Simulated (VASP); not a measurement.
Write the native input for VASP 6.6.1 that does the following.

- Task: single point
- Functional: PBE
- Potentials or basis: VASP PAW PBE potentials, release 64 (Ba_sv, Ti_sv, O, F)
- Cutoff: 520 eV
- k mesh: 3 × 2 × 1
- Occupations: gaussian, width 0.05 eV
- Spin: no spin polarisation
- Dipole correction: no
- Further INCAR settings: LREAL = Auto; ALGO = Normal; EDIFF = 1e-06; NBANDS = 104

The structure of Ba2Ti2O6F lies in POSCAR:

```
Ba2Ti2O6F
1.0
    6.9337020000      0.0000000000      0.0000000000
   -4.6428310000      6.5586310000      0.0000000000
    0.0000000000      0.0000000000     15.2212000000
Ba Ti O F
4 4 12 2
Direct
    0.0000000000      0.0000000000      0.0656978000
    1.0000000000      0.5000000000      0.0656978000
    0.5011317477      0.2514012003      0.4171036898
    0.4993018472      0.7502698638      0.3065483062
    0.4937500000      0.9906660000      0.0680029000
    0.4937500000      0.4906660000      0.0680029000
    1.0013016020      0.2501979775      0.2608039731
    1.0014454504      0.7527121208      0.2596238645
    0.7594047703      0.1324176171      0.1261641854
    0.4973589000      0.7527557000      0.0666719000
    0.2342284979      0.8698161619      0.1301305111
    0.7604661199      0.6303919800      0.1258993434
    0.4973589000      0.2527557000      0.0666719000
    0.2346064532      0.3673564646      0.1303711718
    0.2386067639      0.3555172670      0.3349628311
    0.9624056165     -0.0170660316      0.2303050964
    0.7602603002      0.1450437426      0.3338758249
    0.2395416575      0.8859614956      0.3330122798
    1.0346598549      0.5177925870      0.2308297422
    0.7591598430      0.6153617441      0.3317959061
    0.3536938099      0.0917712583      0.5666707512
    0.6415068901      0.4102731098      0.5676293325
```

The input as run:

INCAR

```
PREC = Accurate
ENCUT = 520
EDIFF = 1E-6
ISMEAR = 0
SIGMA = 0.05
LREAL = Auto
LASPH = True
NELM = 100
ALGO = Normal
ISIF = 2
LWAVE = False
LCHARG = False
GGA = PE
NBANDS = 104
```

KPOINTS

```
regular mesh
0
Gamma
  3 2 1
```

Potentials or basis: VASP PAW PBE potentials, release 64 (Ba_sv, Ti_sv, O, F).

Command:

```sh
$ cat potpaw_PBE.64/Ba_sv/POTCAR potpaw_PBE.64/Ti_sv/POTCAR potpaw_PBE.64/O/POTCAR potpaw_PBE.64/F/POTCAR > POTCAR
$ mpirun -np 1 vasp_std > vasp.out
```

It gave:

The largest force is 3.186 eV/Å. The band gap on the k mesh is zero (bands 87 and 88 overlap by 0.03 eV).

Caveat: the k points lie up to 0.40 Å⁻¹ apart; there is no dipole correction, which matters where the two faces differ; spin-orbit coupling is left out, which moves the levels of the heavy elements; semilocal functionals often make such compounds metallic where correlation or magnetic order opens a gap, which also shifts bond lengths.

It took 31 min on 1 thread of Oxide Virtual Turin-like Processor (shared host), peak memory 0.85 GiB.
